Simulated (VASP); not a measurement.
# Fe2As (P4/nmm) in VASP: relaxation of cell and atoms with PBEsol

Aim: the relaxation of cell and atoms of Fe2As with PBEsol.

All numbers are computed with VASP 6.6.1; they aren't measurements. Logs are shortened: lines on timing, memory, paths and dates and some standing lists are left out, and cuts for length are marked.

## 1. The cell of the first run

The structure is tetragonal, space group P4/nmm (No. 129). Conventional cell: a = 3.627 Å, b = 3.627 Å, c = 5.973 Å, α = 90.00°, β = 90.00°, γ = 90.00°. Fe (site symmetry -4m2) has 4 As at 2.41 Å and 8 Fe at 2.56 to 2.68 Å within 3.2 Å. Fe (site symmetry 4mm) has 5 As at 2.42 to 2.59 Å and 8 Fe at 2.68 to 3.27 Å within 3.3 Å. As (site symmetry 4mm) has 9 Fe at 2.41 to 2.59 Å within 3.2 Å.

## 2. Relaxation of cell and atoms, PBEsol, collinear spin, antiferromagnetic start

INCAR reads:

```
  ALGO = Normal
  EDIFF = 1E-7
  EDIFFG = -0.05
  ENCUT = 600
  GGA = PS
  GGA_COMPAT = F
  IBRION = 2
  ISIF = 3
  ISMEAR = 0
  ISPIN = 2
  LASPH = T
  LCHARG = F
  LMAXMIX = 4
  LORBIT = 11
  LREAL = F
  LWAVE = F
  MAGMOM = 0.33 -0.33 2.48 -2.48 0 0
  NELM = 200
  NELMIN = 4
  NSW = 100
  PREC = Accurate
  SIGMA = 0.1
```

KPOINTS reads:

```
k-points
0
Gamma
  6 6 4
```

POSCAR reads:

```
Fe2As
1.0
    3.6270000000      0.0000000000      0.0000000000
    0.0000000000      3.6270000000      0.0000000000
    0.0000000000      0.0000000000      5.9730000000
Fe As
4 2
Direct
    0.0000000000      0.0000000000      0.0000000000
    0.5000000000      0.5000000000      0.0000000000
    0.0000000000      0.5000000000      0.3300000000
    0.5000000000      0.0000000000      0.6700000000
    0.0000000000      0.5000000000      0.7350000000
    0.5000000000      0.0000000000      0.2650000000
```

Potentials or basis: VASP PAW PBE potentials, release 64 (Fe, As).

Run with:

```console
$ cat potpaw_PBE.64/Fe/POTCAR potpaw_PBE.64/As/POTCAR > POTCAR
$ mpirun -np 1 vasp_std > vasp.out
```

OUTCAR:

```text
EDIFF = 1E-7
   EDIFFG = -0.05
   ENCUT = 600
   GGA = PS
   IBRION = 2
   ISIF = 3
   ISMEAR = 0
   ISPIN = 2
   LASPH = T
   LORBIT = 11
   LREAL = F
   NELM = 200
   NELMIN = 4
   NSW = 100
   PREC = Accurate

 ion  position               nearest neighbor table
   1  0.000  0.000  0.000-   5 2.41   6 2.41   5 2.41   6 2.41   2 2.56   2 2.56   2 2.56   2 2.56
                             3 2.68   4 2.68   3 2.68   4 2.68
   2  0.500  0.500  0.000-   5 2.41   6 2.41   6 2.41   5 2.41   1 2.56   1 2.56   1 2.56   1 2.56
                             3 2.68   3 2.68   4 2.68   4 2.68
   3  0.000  0.500  0.330-   5 2.42   6 2.59   6 2.59   6 2.59   6 2.59   1 2.68   2 2.68   2 2.68
                             1 2.68
   4  0.500  0.000  0.670-   6 2.42   5 2.59   5 2.59   5 2.59   5 2.59   1 2.68   1 2.68   2 2.68
                             2 2.68
   5  0.000  0.500  0.735-   1 2.41   2 2.41   1 2.41   2 2.41   3 2.42   4 2.59   4 2.59   4 2.59
                             4 2.59
   6  0.500  0.000  0.265-   1 2.41   2 2.41   2 2.41   1 2.41   4 2.42   3 2.59   3 2.59   3 2.59
                             3 2.59

  LATTYP: Found a simple tetragonal cell.
 ALAT       =     3.6270000000
 C/A-ratio  =     1.6468155500

  Lattice vectors:

 A1 = (   3.6270000000,   0.0000000000,   0.0000000000)
 A2 = (   0.0000000000,   3.6270000000,   0.0000000000)
 A3 = (   0.0000000000,   0.0000000000,   5.9730000000)

Analysis of symmetry for initial positions (statically):
=====================================================================
 Subroutine PRICEL returns:
 Original cell was already a primitive cell.

 Routine SETGRP: Setting up the symmetry group for a
 simple tetragonal supercell.

 Subroutine GETGRP returns: Found 16 space group operations
 (whereof  8 operations were pure point group operations)
 out of a pool of 16 trial point group operations.

The static configuration has the point symmetry D_2d.
 The point group associated with its full space group is D_4h.

Analysis of symmetry for dynamics (positions and initial velocities):
=====================================================================
 Subroutine PRICEL returns:
 Original cell was already a primitive cell.

 Routine SETGRP: Setting up the symmetry group for a
 simple tetragonal supercell.

 Subroutine GETGRP returns: Found 16 space group operations
 (whereof  8 operations were pure point group operations)
 out of a pool of 16 trial point group operations.

The dynamic configuration has the point symmetry D_2d.
 The point group associated with its full space group is D_4h.

Analysis of structural, dynamic, and magnetic symmetry:
=====================================================================
 Subroutine PRICEL returns:
 Original cell was already a primitive cell.

 Routine SETGRP: Setting up the symmetry group for a
 simple tetragonal supercell.

 Subroutine GETGRP returns: Found  8 space group operations
 (whereof  4 operations were pure point group operations)
 out of a pool of 16 trial point group operations.

The overall configuration has the point symmetry C_2v.
 The point group associated with its full space group is D_2h.

 Subroutine INISYM returns: Found  8 space group operations
 (whereof  4 operations are pure point group operations),
 and found     1 'primitive' translations

----------------------------------------------------------------------------------------

                                     Primitive cell

  volume of cell :      78.5756

  direct lattice vectors                    reciprocal lattice vectors
     3.627000000  0.000000000  0.000000000     0.275709953  0.000000000  0.000000000
     0.000000000  3.627000000  0.000000000     0.000000000  0.275709953  0.000000000
     0.000000000  0.000000000  5.973000000     0.000000000  0.000000000  0.167420057

  length of vectors
     3.627000000  3.627000000  5.973000000     0.275709953  0.275709953  0.167420057

  position of ions in fractional coordinates (direct lattice)
     0.000000000  0.000000000  0.000000000
     0.500000000  0.500000000  0.000000000
     0.000000000  0.500000000  0.330000000
     0.500000000  0.000000000  0.670000000
     0.000000000  0.500000000  0.735000000
     0.500000000  0.000000000  0.265000000

[... 23 lines left out ...]

  Length of vectors
     0.045951659  0.045951659  0.041855014

  Shift w.r.t. Gamma in fractional coordinates (k-lattice)
     0.000000000  0.000000000  0.000000000

 Subroutine IBZKPT returns following result:
 ===========================================

 Found     48 irreducible k-points:

 Following reciprocal coordinates:
            Coordinates               Weight
  0.000000  0.000000  0.000000      1.000000
  0.166667  0.000000  0.000000      2.000000
  0.000000  0.166667  0.000000      2.000000
  0.333333  0.000000  0.000000      2.000000
  0.000000  0.333333  0.000000      2.000000
  0.500000  0.000000  0.000000      1.000000
[... 16 lines left out ...]
  0.000000  0.500000  0.250000      2.000000
  0.166667  0.166667  0.250000      8.000000
 [... further k-points ...]
   k-points           NKPTS =     48   k-points in BZ     NKDIM =     48   number of bands    NBANDS=     25
   number of dos      NEDOS =    301   number of ions     NIONS =      6
   total plane-waves  NPLWV =  43200
   dimension x,y,z NGX =    30 NGY =   30 NGZ =   48
   dimension x,y,z NGXF=    60 NGYF=   60 NGZF=   96
   ions per type =               4   2
   NGX,Y,Z   is equivalent  to a cutoff of  13.75, 13.75, 13.36 a.u.
   NGXF,Y,Z  is equivalent  to a cutoff of  27.50, 27.50, 26.72 a.u.
 SYSTEM =  unknown system
   PREC   = accura    normal or accurate (medium, high low for compatibility)
   ISTART =      0    job   : 0-new  1-cont  2-samecut
   ICHARG =      2    charge: 1-file 2-atom 10-const
   ISPIN  =      2    spin polarized calculation?
   LNONCOLLINEAR =      F non collinear calculations
   LSORBIT =      F    spin-orbit coupling
   LASPH  =      T    aspherical Exc in radial PAW
   ENCUT  =  600.0 eV  44.10 Ry    6.64 a.u.   7.24  7.24 11.93*2*pi/ulx,y,z
   NELM   =    200;   NELMIN=  4; NELMDL= -5     # of ELM steps
   EDIFF  = 0.1E-06   stopping-criterion for ELM
   LREAL  =      F    real-space projection
   EDIFFG = -.5E-01   stopping-criterion for IOM
   NSW    =    100    number of steps for IOM
   IBRION =      2    ionic relax: 0-MD 1-quasi-New 2-CG
   NFREE  =      1    steps in history (QN), initial steepest desc. (CG)
   ISIF   =      3    stress and relaxation
   ISYM   =      2    0-nonsym 1-usesym 2-fastsym
   POTIM  = 0.5000    time-step for ionic-motion
   TEBEG  =    0.0;   TEEND  =   0.0 temperature during run
   PSTRESS=    0.0 pullay stress
   NELECT =      42.0000    total number of electrons
   NUPDOWN=      -1.0000    fix difference up-down
   EMIN   =  10.00;   EMAX   =-10.00  energy-range for DOS
   EFERMI =   0.00;   METHOD = LEGACY
   ISMEAR =     0;   SIGMA  =   0.10  broadening in eV -4-tet -1-fermi 0-gaus
   EFERMI_NEDOS =   21; number of points for ismear=-14 and -15
   IALGO  =     38    algorithm
   IMIX   =      4    mixing-type and parameters
     AMIX     =   0.40;   BMIX     =  1.00
     AMIX_MAG =   1.60;   BMIX_MAG =  1.00
  volume/ion in A,a.u.               =      13.10        88.38
  Fermi-wavevector in a.u.,A,eV,Ry     =   1.328603  2.510697 24.016830  1.765187
  Thomas-Fermi vector in A             =   2.457829
   LORBIT       =     11    0 simple, 1 ext, 2 COOP (PROOUT), +10 PAW based schemes
   GGA     = PS    functional components
   LHFCALC =     F    Hartree Fock is set to
   AEXX    =    0.0000 exact exchange contribution
   IVDW    =     0    specifies the selected vdW correction
   LEPSILON=     F    determine dielectric tensor
   LRPA    =     F    only Hartree local field effects (RPA)
 conjugate gradient relaxation of ions
 spin polarized calculation
 Gauss-broadening in eV      SIGMA  =   0.10
  energy-cutoff  :      600.00
  volume of cell :       78.58
 maximum number of plane-waves:      2652
 NGX is ok and might be reduce to    30
   NGX = 15   NGY = 15   NGZ = 23

--------------------------------------- Ionic step        1  -------------------------------------------

 number of electron      41.9999984 magnetization      -0.0000000

 number of electron      41.9999984 magnetization       0.0000000

 Free energy of the ion-electron system (eV)
  ---------------------------------------------------
  ext. energy  EPLUGINS =         0.00000000
  ---------------------------------------------------
  free energy    TOTEN  =       -46.06309105 eV

  energy without entropy =      -46.01728714  energy(sigma->0) =      -46.04018910

------------------------ aborting loop because EDIFF is reached ----------------------------------------

  FORCE on cell =-STRESS in cart. coord.  units (eV):
  Direction    XX          YY          ZZ          XY          YZ          ZX
  --------------------------------------------------------------------------------------
  -------------------------------------------------------------------------------------
  Total       -4.3102447     -4.5437257     -8.2455921      0.0000000      0.0000000      0.0000000
  in kB      -87.8870490    -92.6477887   -168.1298407      0.0000000      0.0000000      0.0000000
  external PRESSURE =    -116.2215595 kB  Pullay stress =       0.0000000 kB
[... 281 lines left out ...]
 number of electron      41.9999987 magnetization      -0.0000000

 number of electron      41.9999987 magnetization       0.0000000

 Free energy of the ion-electron system (eV)
  ---------------------------------------------------
  ext. energy  EPLUGINS =         0.00000000
  ---------------------------------------------------
  free energy    TOTEN  =       -46.33693607 eV

  energy without entropy =      -46.29861646  energy(sigma->0) =      -46.31777627

 E-fermi :   7.5773     XC(G=0): -12.7929

 val. band max:        7.5539364802   @ k =   0.1667   0.1667   0.5000
 cond. band min:       7.5783920011   @ k =   0.1667   0.1667   0.2500
 fundamental gap:      0.0244555209
 Fermi energy:         7.5772812107

 spin component 1

 k-point     1 :       0.0000    0.0000    0.0000
  band No.  band energies     occupation
      1      -6.6675      1.00000
      2      -4.6911      1.00000
      3       0.3102      1.00000
      4       2.8363      1.00000
      5       3.0595      1.00000
      6       3.0612      1.00000
[... 661 lines left out ...]
     24       8.0792      0.00000
     25       8.6876      0.00000

 [... further k-points ...]

 spin component 2

 k-point     1 :       0.0000    0.0000    0.0000
  band No.  band energies     occupation
      1      -6.6675      1.00000
      2      -4.6911      1.00000
      3       0.3102      1.00000
      4       2.8363      1.00000
      5       3.0595      1.00000
      6       3.0612      1.00000
[... 696 lines left out ...]
  FREE ENERGIE OF THE ION-ELECTRON SYSTEM (eV)
  ---------------------------------------------------
  free  energy   TOTEN  =       -46.3369360700 eV

  energy  without entropy=      -46.2986164617  energy(sigma->0) =      -46.31777627

 reached required accuracy - stopping structural energy minimisation

 total charge

# of ion       s       p       d       tot
------------------------------------------
    1        0.448   0.641   6.558   7.646
    2        0.448   0.641   6.558   7.646
    3        0.383   0.448   6.372   7.203
    4        0.383   0.448   6.372   7.203
    5        1.175   1.609   0.144   2.928
    6        1.175   1.609   0.144   2.928
--------------------------------------------------
tot          4.011   5.395  26.149  35.554

 magnetization (x)

# of ion       s       p       d       tot
------------------------------------------
    1        0.000   0.000   0.002   0.002
    2       -0.000  -0.000  -0.002  -0.002
    3        0.021   0.032   1.907   1.960
    4       -0.021  -0.032  -1.907  -1.960
    5       -0.010  -0.004   0.000  -0.014
    6        0.010   0.004  -0.000   0.014
--------------------------------------------------
tot          0.000   0.000  -0.000  -0.000
```

Run time: 21 min. Hardware: 1 thread of Intel Xeon 6975P-C (Granite Rapids), shared host; peak memory 0.39 GiB.

Results:

| Quantity | Value |
| --- | --- |
| Free energy | -46.3369 eV |
| Relaxed volume | 12.21 Å³/atom |
| Relaxed cell | a = 3.586 Å, b = 3.585 Å, c = 5.699 Å, α = 90.00°, β = 90.00°, γ = 90.00° |
| Space group after relaxing (to 0.1 Å) | P4/nmm (No. 129) |
| Energy gained by relaxing | 45.6 meV/atom |
| Ionic steps | 8 |
| Pressure after relaxing | -0.4 GPa |
| Largest force after relaxing | 0.043 eV/Å |
| Band gap on the k mesh | zero (filled and empty bands overlap) |
| Net moment | 0.00 μB per cell |
| Site moments | Fe +0.00, -0.00, +1.96, -1.96; As -0.01, +0.01 μB |
| Valence electrons inside the program's atomic spheres | Fe 7.65, 7.20 (each value once); As 2.93 |

Forces on the atoms (eV/Å):
```
Fe   0.000  0.000 -0.002
Fe   0.000  0.000  0.002
Fe   0.000  0.000 -0.043
Fe   0.000  0.000  0.043
As   0.000  0.000  0.040
As   0.000  0.000 -0.040
```

Stress tensor (GPa, compression positive):
```
-0.29  0.00  0.00
 0.00 -0.27  0.00
 0.00  0.00 -0.61
```

The path:
```
step  energy change (eV)  largest force (eV/Å)  pressure (GPa)  volume (Å³)
   1              0.0000                0.5453          -11.62        78.58
   2             -0.0453                0.9591           15.30        68.24
   3             -0.2607                0.1542            0.35        72.83
   4             -0.2607                0.1708            0.63        72.72
   5             -0.2722                0.1112            0.46        72.79
   6             -0.2722                0.0920            0.45        72.78
   7             -0.2737                0.0552           -0.14        73.11
   8             -0.2738                0.0431           -0.39        73.25
```

Final structure:
```
CELL_PARAMETERS angstrom
3.58558 0.00000 0.00000
0.00000 3.58481 0.00000
0.00000 0.00000 5.69912
ATOMIC_POSITIONS crystal
Fe 0.00000 0.00000 0.00006
Fe 0.50000 0.50000 0.99994
Fe 0.00000 0.50000 0.32947
Fe 0.50000 0.00000 0.67053
As 0.00000 0.50000 0.73714
As 0.50000 0.00000 0.26286
```

Caveat: the antiferromagnetic order is the one typed at the start, and another may lie lower; the PAW data sets were made with another functional, which shifts forces and pressure a little; the relaxation stopped at a loose force limit of 0.05 eV/Å, so its end isn't a converged minimum.

The gap in the log of VASP goes by the Fermi energy; the results here count the filled bands.